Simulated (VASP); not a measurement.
# MnS: structure and properties in VASP

What structure and properties does r2SCAN give MnS, and how near are they to the measured ones? The steps: relaxing cell and atoms (r2SCAN), density, ELF and potential (r2SCAN), band structure (r2SCAN), total and projected DOS (r2SCAN), optical spectrum (r2SCAN) and relaxing the atoms (r2SCAN), changed input. The start is a cell from a database of measured crystal structures.

Method: r2SCAN, spin-polarised from a ferromagnetic start (one magnetic atom a cell); plane waves and PAW (Mn_pv, S), in the first sound run; inputs show where later runs differ, in VASP 6.6.1.

The experiments to compare with:

“Single-Crystal and Powder Neutron Diffraction Study of FeXMn1-XS Solid Solutions” (2011, arxiv:1108.4537) reports for MnS, rock salt, by X-ray diffraction (single crystal, x = 0, 300 K): lattice constant a (cubic cell parameter) 5.224 Å.

Most raw output is cut from this account.

The database entry behind the starting cell differs from later determinations by our own check (an axis about 0.2 % short against later determinations), so it need not match the best structure at ambient conditions.

## (1) The starting structure

Before any relaxation, the start is as follows. It takes space group Fm-3m (No. 225, cubic). The conventional cell has a = 5.209 Å, b = 5.209 Å, c = 5.209 Å, α = 90.00°, β = 90.00°, γ = 90.00°. Mn has 6 S at 2.60 Å nearest. Nearest to S lie 6 Mn at 2.60 Å. Farther neighbours and most contacts between anions are not listed.

## (2) Relaxing cell and atoms (r2SCAN)

The start need not lie at this functional's minimum. ISIF = 3 frees volume, shape and positions, and EDIFFG sets the threshold on forces and stress at which the search stops. r2SCAN adds the kinetic-energy density, costs more than a GGA and is run with LASPH.

Contents of INCAR:

```
SYSTEM = MnS
PREC = Accurate
ENCUT = 400
EDIFF = 1E-06
NELM = 100
ISMEAR = 0
SIGMA = 0.05
LREAL = .FALSE.
ALGO = Normal
METAGGA = R2SCAN
LASPH = .TRUE.
NBANDS = 16
ISPIN = 2
MAGMOM = 4 0
LMAXMIX = 4
LORBIT = 11
LWAVE = .FALSE.
LCHARG = .FALSE.
KPAR = 2
IBRION = 2
NSW = 60
ISIF = 3
EDIFFG = -0.01
```

Contents of POSCAR:

```
MnS
1.0
    0.0000000000      2.6045000000      2.6045000000
    2.6045000000      0.0000000000      2.6045000000
    2.6045000000      2.6045000000      0.0000000000
Mn S
1 1
Direct
    0.0000000000      0.0000000000      0.0000000000
    0.5000000000      0.5000000000      0.5000000000
```

Contents of KPOINTS:

```
Automatic mesh
0
Gamma
7 7 7
0 0 0
```

Potentials, in the order of the species: Mn_pv and S (PBE family, release 64).

The run is started by

```
$ mpirun -np 2 vasp_std
```

It took 95 s on 2 MPI ranks of AMD EPYC 7R43, shared host; peak memory 0.24 GiB.

The cell holds one magnetic atom, so no antiferromagnetic order fits into it. Experiment finds antiferromagnetic order in this phase (below 150 K, arxiv:1108.4537), so this ferromagnetic run describes another state. The k-mesh is coarse for a metal. The PAW data sets were made with PBE, which is usual practice but a small mismatch for other functionals. The run keeps the 48 symmetry operations of its start, so it cannot find a distortion of lower symmetry.

Little changed from the start: no atom moved by 0.005 Å and no cell edge by 0.1 %.

This step gave:

| Item | Value |
| --- | --- |
| electrons | 19 |
| bands | 16 |
| irreducible k-points | 20 |
| symmetry operations | 48 |
| free energy (TOTEN) | -24.88 eV |
| energy at zero smearing | -24.88 eV |
| Fermi energy | 6.650 eV |
| pressure | 0.05045 GPa |
| moment of the cell, from the last line of the log | 4.965 μB |
| metallic | yes |
| SCF cycles over all ionic steps | 26 |

Spin moment in the PAW sphere by atom:

| atom | spin moment in the PAW sphere (μB) |
| --- | --- |
| Mn1 | 4.49 |
| S2 | 0.14 |

It ends with forces that vanish by symmetry and a pressure of 0.05 GPa. The volume lies -0.2 % from that of the database's start, which holds the thermal and zero-point expansion of its experiment.

## (3) Density, ELF and potential (r2SCAN)

The relaxed cell gets a fresh self-consistent run, on a basis set for its own volume, to fix the density and to check the remaining stress.

INCAR, as its differences from that of step 2:

```diff
@@ -17,7 +17,5 @@
 LWAVE = .FALSE.
-LCHARG = .FALSE.
-KPAR = 2
-IBRION = 2
-NSW = 60
-ISIF = 3
-EDIFFG = -0.01
+LCHARG = .TRUE.
+ISIF = 2
+LELF = .TRUE.
+LVHAR = .TRUE.
```

Contents of POSCAR:

```
MnS
1.0
    0.0000000000      2.6026165196      2.6026165196
    2.6026165196      0.0000000000      2.6026165196
    2.6026165196      2.6026165196      0.0000000000
Mn S
1 1
Direct
    0.0000000000      0.0000000000      0.0000000000
    0.5000000000      0.5000000000      0.5000000000
```

KPOINTS is that of step 2.

The run is started by

```
$ mpirun -np 2 vasp_std
```

It took 92 s on 2 MPI ranks; peak memory 0.2 GiB; 3 min of CPU time.

With spin, VASP writes an ELF for each channel.

Numbers from this step:

| Item | Value |
| --- | --- |
| SCF cycles | 17 |
| pressure | 0.04875 GPa |

Valence electrons inside each PAW sphere by angular momentum. Sphere charges, by row:

| atom | s (e) | p (e) | d (e) | tot (e) |
| --- | --- | --- | --- | --- |
| Mn1 | 0.22 | 6.162 | 4.899 | 11.28 |
| S2 | 1.31 | 2.477 | 0 | 3.787 |

Spin density in the ac plane of the conventional cell at fractional y = 0.000, with atoms of Mn and S within 0.2 Å of it.

Ten even steps from '0' (0.0 e/Å³) to '9' (6.1 e/Å³), each cell a mean:
```
73000000000015
10000000000001
00000000000000
00000000000000
00000001000000
00000156200000
00000179400000
00000034100000
00000000000000
00000000000000
00000000000000
31000000000002
93000000000017
```
Columns run along a (5.2 Å), rows up along c (5.2 Å), edges of the conventional cell, whose origin can differ from the input's. Atoms in or near the plane, at fractional coordinates: Mn at (0.00, 0.00), Mn at (0.50, 0.50), S at (0.50, 0.00), S at (0.00, 0.50).

Electrostatic potential energy in the ac plane of the conventional cell at fractional y = 0.000, with atoms of Mn and S within 0.2 Å of it. With pseudopotentials it is smooth inside the atoms' cores, unlike the true potential.

Ten even steps from '_' (-88 eV) to '@' (2 eV), each cell a mean:
```
==++##@@@@++..__--%%@@%%**==
**##@@@@@@%%**++##@@@@@@%%**
@@@@@@@@@@@@@@@@@@@@@@@@@@@@
@@@@@@@@@@@@@@@@@@@@@@@@@@@@
**%%@@@@@@%%****##@@@@@@%%**
__--%%@@@@**====++%%@@@@**..
__::##@@%%**==--++##@@@@==__
::++@@@@@@##++++**%%@@@@##--
%%@@@@@@@@@@%%##%%@@@@@@@@%%
@@@@@@@@@@@@@@@@@@@@@@@@@@@@
%%%%@@@@@@@@%%%%@@@@@@@@@@%%
++**%%@@@@##--::++@@@@@@##++
--++##@@@@==____::##@@%%**==
```
Columns run along a (5.2 Å; values clipped at the 3rd and 97th percentile), rows up along c (5.2 Å), edges of the conventional cell, whose origin can differ from the input's. Atoms in or near the plane, at fractional coordinates: Mn at (0.00, 0.00), Mn at (0.50, 0.50), S at (0.50, 0.00), S at (0.00, 0.50).

ELF of up spins in the ac plane of the conventional cell at fractional y = 0.000, with atoms of Mn and S within 0.2 Å of it. It is the smooth field of the valence electrons, not physical close to the nuclei.

Ten even steps from '0' (0.04) to '9' (0.83), each cell a mean:
```
02228976995121
22126999983122
21113577641011
76411122110256
99831222211699
69951211222897
48951200222896
89941222222799
99621122111589
43201233320134
21114899862112
22127998994122
02228964895120
```
Columns run along a (5.2 Å), rows up along c (5.2 Å), edges of the conventional cell, whose origin can differ from the input's. Atoms in or near the plane, at fractional coordinates: Mn at (0.00, 0.00), Mn at (0.50, 0.50), S at (0.50, 0.00), S at (0.00, 0.50).

In this run the pressure is 0.05 GPa, small enough to go on.

## (4) Band structure (r2SCAN)

This step: r2SCAN, spin-polarised from a ferromagnetic start; plane waves and PAW (Mn_pv, S) (VASP 6.6.1).

Levels along the symmetry lines show where the bands peak and cross; KPOINTS_OPT computes them in the converged potential.

Contents of INCAR:

```
SYSTEM = MnS
PREC = Accurate
ENCUT = 400
EDIFF = 1E-06
NELM = 100
ISMEAR = 0
SIGMA = 0.05
LREAL = .FALSE.
ALGO = Normal
METAGGA = R2SCAN
LASPH = .TRUE.
NBANDS = 22
ISPIN = 2
MAGMOM = 4.488 0.135
LMAXMIX = 4
LORBIT = 11
LWAVE = .FALSE.
LCHARG = .FALSE.
KPAR = 2
```

POSCAR is that of step 3.

KPOINTS is that of step 3.

Contents of KPOINTS_OPT:

```
Line mode
16
Line-mode
Reciprocal
  0.00000000   0.00000000   0.00000000 GAMMA
  0.50000000   0.00000000   0.50000000 X

  0.50000000   0.00000000   0.50000000 X
  0.50000000   0.25000000   0.75000000 W

  0.50000000   0.25000000   0.75000000 W
  0.37500000   0.37500000   0.75000000 K

  0.37500000   0.37500000   0.75000000 K
  0.00000000   0.00000000   0.00000000 GAMMA

  0.00000000   0.00000000   0.00000000 GAMMA
  0.50000000   0.50000000   0.50000000 L

  0.50000000   0.50000000   0.50000000 L
  0.62500000   0.25000000   0.62500000 U

  0.62500000   0.25000000   0.62500000 U
  0.50000000   0.25000000   0.75000000 W

  0.50000000   0.25000000   0.75000000 W
  0.50000000   0.50000000   0.50000000 L

  0.50000000   0.50000000   0.50000000 L
  0.37500000   0.37500000   0.75000000 K

  0.62500000   0.25000000   0.62500000 U
  0.50000000   0.00000000   0.50000000 X
```

The run is started by

```
$ mpirun -np 2 vasp_std
```

It took 5.7 min on 2 MPI ranks; peak memory 0.27 GiB.

This step gave:

```yaml
scf_cycles: 15
bands: 22
pressure: 0.03008 GPa
```

Spin up. The electronic bands at the labelled points (eV, zero at the Fermi level; # counts the bands kept):

| point | #5 | #6 | #7 | #8 | #9 | #10 | #11 | #12 |
| --- | --- | --- | --- | --- | --- | --- | --- | --- |
| Γ | -3.96 | -2.04 | -2.04 | -2.04 | 2.13 | 8.84 | 8.84 | 8.84 |
| 0.47 of the way | -3.86 | -2.29 | -2.29 | -2.01 | 4.18 | 6.62 | 6.86 | 9.23 |
| X | -3.69 | -3.44 | -3.44 | -2.92 | 1.00 | 5.56 | 10.86 | 12.63 |
| 0.53 of the way | -3.38 | -3.35 | -3.14 | -2.63 | 2.41 | 6.11 | 9.42 | 9.52 |
| W | -3.26 | -3.26 | -3.11 | -2.50 | 4.28 | 7.08 | 7.48 | 7.48 |
| 0.53 of the way | -3.48 | -3.22 | -2.87 | -2.17 | 3.36 | 6.60 | 8.33 | 8.49 |
| K | -3.51 | -3.20 | -2.81 | -1.80 | 2.68 | 6.47 | 8.94 | 9.34 |
| 0.47 of the way | -3.61 | -2.83 | -2.36 | -0.09 | 4.98 | 6.43 | 6.79 | 6.88 |
| Γ | -3.96 | -2.04 | -2.04 | -2.04 | 2.13 | 8.84 | 8.84 | 8.84 |
| 0.47 of the way | -3.82 | -3.15 | -0.97 | -0.97 | 3.91 | 7.23 | 7.66 | 7.66 |
| L | -3.56 | -3.12 | 0.05 | 0.05 | 3.15 | 5.67 | 5.67 | 8.98 |
| 0.53 of the way | -3.55 | -3.18 | -1.64 | -0.73 | 3.82 | 5.70 | 7.15 | 8.65 |
| U | -3.51 | -3.20 | -2.81 | -1.80 | 2.68 | 6.47 | 8.94 | 9.34 |
| 0.53 of the way | -3.48 | -3.23 | -2.89 | -2.24 | 3.52 | 6.64 | 8.14 | 8.37 |
| W | -3.26 | -3.26 | -3.11 | -2.50 | 4.28 | 7.08 | 7.48 | 7.48 |
| 0.53 of the way | -3.56 | -3.18 | -1.58 | -0.91 | 4.66 | 4.78 | 7.32 | 8.60 |
| L | -3.56 | -3.12 | 0.05 | 0.05 | 3.15 | 5.67 | 5.67 | 8.98 |
| 0.53 of the way | -3.55 | -3.18 | -1.64 | -0.73 | 3.82 | 5.70 | 7.15 | 8.65 |
| K | -3.51 | -3.20 | -2.81 | -1.80 | 2.68 | 6.47 | 8.94 | 9.34 |
| jump to U | -3.51 | -3.20 | -2.81 | -1.80 | 2.68 | 6.47 | 8.94 | 9.34 |
| 0.47 of the way | -3.46 | -3.37 | -2.84 | -2.74 | 1.66 | 5.83 | 10.10 | 11.09 |
| X | -3.69 | -3.44 | -3.44 | -2.92 | 1.00 | 5.56 | 10.86 | 12.63 |

Of the projections kept (Mn, S), the largest for each band there; the rest of the weight can lie on other orbitals:

| point | #5 | #6 | #7 | #8 | #9 | #10 | #11 | #12 |
| --- | --- | --- | --- | --- | --- | --- | --- | --- |
| Γ | Mn 1.00 | S 0.95 | S 0.95 | S 0.95 | S 0.51 | Mn 1.00 | Mn 1.00 | Mn 1.00 |
| X | S 0.88 | Mn 1.00 | Mn 1.00 | Mn 0.95 | Mn 0.90 | Mn 1.00 | S 0.78 | Mn 0.62 |
| W | Mn 0.88 | Mn 0.88 | Mn 0.96 | Mn 0.87 | Mn 0.60 | Mn 0.85 | S 0.62 | S 0.62 |
| K | Mn 1.00 | Mn 0.94 | Mn 0.92 | Mn 0.63 | Mn 0.81 | Mn 0.53 | S 0.78 | Mn 0.74 |
| Γ | Mn 1.00 | S 0.95 | S 0.95 | S 0.95 | S 0.51 | Mn 1.00 | Mn 1.00 | Mn 1.00 |
| L | Mn 1.00 | Mn 0.95 | Mn 0.52 | Mn 0.52 | Mn 0.55 | Mn 1.00 | Mn 1.00 | Mn 0.53 |

Spin down. The electronic bands at the labelled points (eV, zero at the Fermi level; # counts the bands kept):

| point | #1 | #2 | #3 | #4 | #5 | #6 | #7 |
| --- | --- | --- | --- | --- | --- | --- | --- |
| Γ | -1.71 | -1.71 | -1.71 | 1.12 | 1.12 | 1.12 | 1.13 |
| 0.47 of the way | -4.42 | -2.67 | -2.67 | 0.50 | 1.35 | 2.26 | 2.26 |
| X | -5.78 | -3.31 | -3.31 | -0.16 | 1.63 | 2.45 | 2.54 |
| 0.53 of the way | -5.53 | -4.03 | -3.87 | 0.76 | 1.89 | 2.42 | 2.47 |
| W | -4.91 | -4.91 | -4.24 | 1.88 | 1.88 | 2.01 | 2.42 |
| 0.53 of the way | -5.25 | -4.84 | -3.76 | 1.29 | 2.20 | 2.26 | 2.47 |
| K | -5.34 | -4.90 | -3.43 | 1.03 | 2.38 | 2.39 | 2.51 |
| 0.47 of the way | -5.03 | -3.51 | -3.07 | 1.70 | 1.75 | 2.03 | 2.33 |
| Γ | -1.71 | -1.71 | -1.71 | 1.12 | 1.12 | 1.12 | 1.13 |
| 0.47 of the way | -4.28 | -2.64 | -2.64 | 1.56 | 1.56 | 1.57 | 2.54 |
| L | -6.56 | -3.36 | -3.36 | 2.26 | 2.26 | 2.44 | 3.90 |
| 0.53 of the way | -6.07 | -4.16 | -3.41 | 1.82 | 2.27 | 2.30 | 2.98 |
| U | -5.34 | -4.90 | -3.43 | 1.03 | 2.38 | 2.39 | 2.51 |
| 0.53 of the way | -5.22 | -4.83 | -3.84 | 1.36 | 2.17 | 2.23 | 2.46 |
| W | -4.91 | -4.91 | -4.24 | 1.88 | 1.88 | 2.01 | 2.42 |
| 0.53 of the way | -6.06 | -4.11 | -3.48 | 1.97 | 2.06 | 2.39 | 3.02 |
| L | -6.56 | -3.36 | -3.36 | 2.26 | 2.26 | 2.44 | 3.90 |
| 0.53 of the way | -6.07 | -4.16 | -3.41 | 1.82 | 2.27 | 2.30 | 2.98 |
| K | -5.34 | -4.90 | -3.43 | 1.03 | 2.38 | 2.39 | 2.51 |
| jump to U | -5.34 | -4.90 | -3.43 | 1.03 | 2.38 | 2.39 | 2.51 |
| 0.47 of the way | -5.66 | -3.98 | -3.36 | 0.31 | 1.90 | 2.47 | 2.49 |
| X | -5.78 | -3.31 | -3.31 | -0.16 | 1.63 | 2.45 | 2.54 |

Of the projections kept (Mn, S), the largest for each band there; the rest of the weight can lie on other orbitals:

| point | #1 | #2 | #3 | #4 | #5 | #6 | #7 |
| --- | --- | --- | --- | --- | --- | --- | --- |
| Γ | S 0.96 | S 0.96 | S 0.96 | Mn 1.00 | Mn 1.00 | Mn 1.00 | Mn 1.00 |
| X | S 0.85 | S 0.91 | S 0.91 | Mn 1.00 | Mn 1.00 | Mn 1.00 | Mn 1.00 |
| W | S 0.83 | S 0.83 | S 0.71 | Mn 0.95 | Mn 0.95 | Mn 1.00 | Mn 0.97 |
| K | S 0.83 | S 0.75 | S 0.79 | Mn 0.96 | Mn 0.98 | Mn 1.00 | Mn 0.95 |
| Γ | S 0.96 | S 0.96 | S 0.96 | Mn 1.00 | Mn 1.00 | Mn 1.00 | Mn 1.00 |
| L | S 0.68 | S 0.67 | S 0.67 | Mn 1.00 | Mn 1.00 | Mn 0.97 | S 0.53 |

There is no gap at this level.

Spin up: of the bands kept, 2 cross the Fermi level on this path. Spin down: of the bands kept, 1 crosses the Fermi level on this path.

## (5) Total and projected DOS (r2SCAN)

A density of states needs more k-points than a total energy; ISMEAR = -5 takes tetrahedra, and LORBIT projects the states on the PAW spheres. The mesh is finer than in the run before.

INCAR, as its differences from that of step 4:

```diff
@@ -5,3 +5,3 @@
 NELM = 100
-ISMEAR = 0
+ISMEAR = -5
 SIGMA = 0.05
@@ -19 +19,2 @@
 KPAR = 2
+NEDOS = 2001
```

POSCAR is that of step 4.

Contents of KPOINTS:

```
Automatic mesh
0
Gamma
11 11 11
0 0 0
```

The run is started by

```
$ mpirun -np 2 vasp_std
```

It took 2.4 min on 2 MPI ranks; peak memory 0.28 GiB; 4.8 min of CPU time.

With tetrahedra the forces and stress of a metal are not exact derivatives of the energy.

Numbers from this step:

| Item | Value |
| --- | --- |
| SCF cycles | 16 |
| irreducible k-points | 56 |
| Fermi energy | 6.631 eV |
| pressure | 0.5693 GPa |
| moment of the cell, from the last line of the log | 4.997 μB |
| DOS at the Fermi level | 0.1118 states/eV/cell |

The density of states has structure finer than the step of the table below, so its rows give means over 1 eV, whole bins alone (the curve runs from -12.0 to 8.00 eV). Peaks (eV: height): total down -3.3: 2.71, 2.3: 4.79, 2.4: 7.20, 2.6: 7.34; total up -6.2: 1.59, -5.2: 3.43, -3.6: 7.92, -3.1: 6.05; Mn d up -5.2: 1.69, -3.6: 7.34, -3.1: 4.79; Mn d down 2.3: 4.05, 2.4: 6.10, 2.6: 6.52; S p up -6.2: 0.437, -5.2: 0.716, -3.1: 0.374, -1.9: 0.286.

States under -12.0 eV and over 8.0 eV are left out. The density of states by energy, zero at the Fermi level; means over each step; values in states/eV/cell:

| energy (eV) | total down | total up | Mn d up | Mn d down | S p up | S p down |
| --- | --- | --- | --- | --- | --- | --- |
| -8 | 0 | 0 | 0 | 0 | 0 | 0 |
| -7 | 0 | 0.281 | 0.0387 | 0 | 0.0726 | 0 |
| -6 | 0.502 | 0.773 | 0.151 | 0.0148 | 0.206 | 0.164 |
| -5 | 0.526 | 1.77 | 0.885 | 0.0208 | 0.345 | 0.183 |
| -4 | 0.805 | 1.95 | 1.68 | 0.0607 | 0.0579 | 0.321 |
| -3 | 1.09 | 1.62 | 1.21 | 0.128 | 0.139 | 0.473 |
| -2 | 0.105 | 0.841 | 0.384 | 0.00796 | 0.211 | 0.0521 |
| -1 | 0 | 0.610 | 0.249 | 0 | 0.187 | 0 |
| 0 | 0.0629 | 0.238 | 0.0958 | 0.0367 | 0.0851 | 0.00135 |
| 1 | 0.574 | 0.00955 | 7.5e-5 | 0.398 | 2.6e-4 | 0.0130 |
| 2 | 2.66 | 0.0812 | 0.00123 | 2.17 | 0.00445 | 0.0468 |
| 3 | 1.55 | 0.191 | 0.00519 | 1.26 | 0.0161 | 0.0652 |
| 4 | 0.365 | 0.603 | 0.0203 | 0.203 | 0.0577 | 0.0338 |
| 5 | 0.372 | 0.256 | 0.00721 | 0.0474 | 0.0248 | 0.0249 |
| 6 | 0.517 | 0.755 | 0.0542 | 0.0638 | 0.0654 | 0.0456 |
| 7 | 0.491 | 0.645 | 0.0357 | 0.0505 | 0.0554 | 0.0450 |

The finer mesh and the other smearing move the Fermi level by -0.02 eV from the 7×7×7 run, a small shift, which tests the Fermi level alone. Of the states within 0.3 eV of the Fermi level, the largest shares in the PAW spheres are Mn d 44 % and S p 29 %. The rest lies in smaller channels or between the spheres.

(Part 1 of 2 ends here.)

[Lines on the potential files, build, host, timing and source positions are cut from VASP's logs without a mark.]

[Logs are printed without paths, hosts, clocks, repeated set-up lines and the standing remarks that a program may print on its own settings, such as how far it seeks lower states.]

[Hosts, paths, dates, database ids (printed as entryN), source tags and the programs' standing remarks are cut or masked in the printed files.]

[A measured line is paired with the nearest computed mode of its activity, which favours agreement.]

[In band tables of VASP the shares of atoms and orbitals are scaled to a sum of 1 inside the atoms' spheres.]
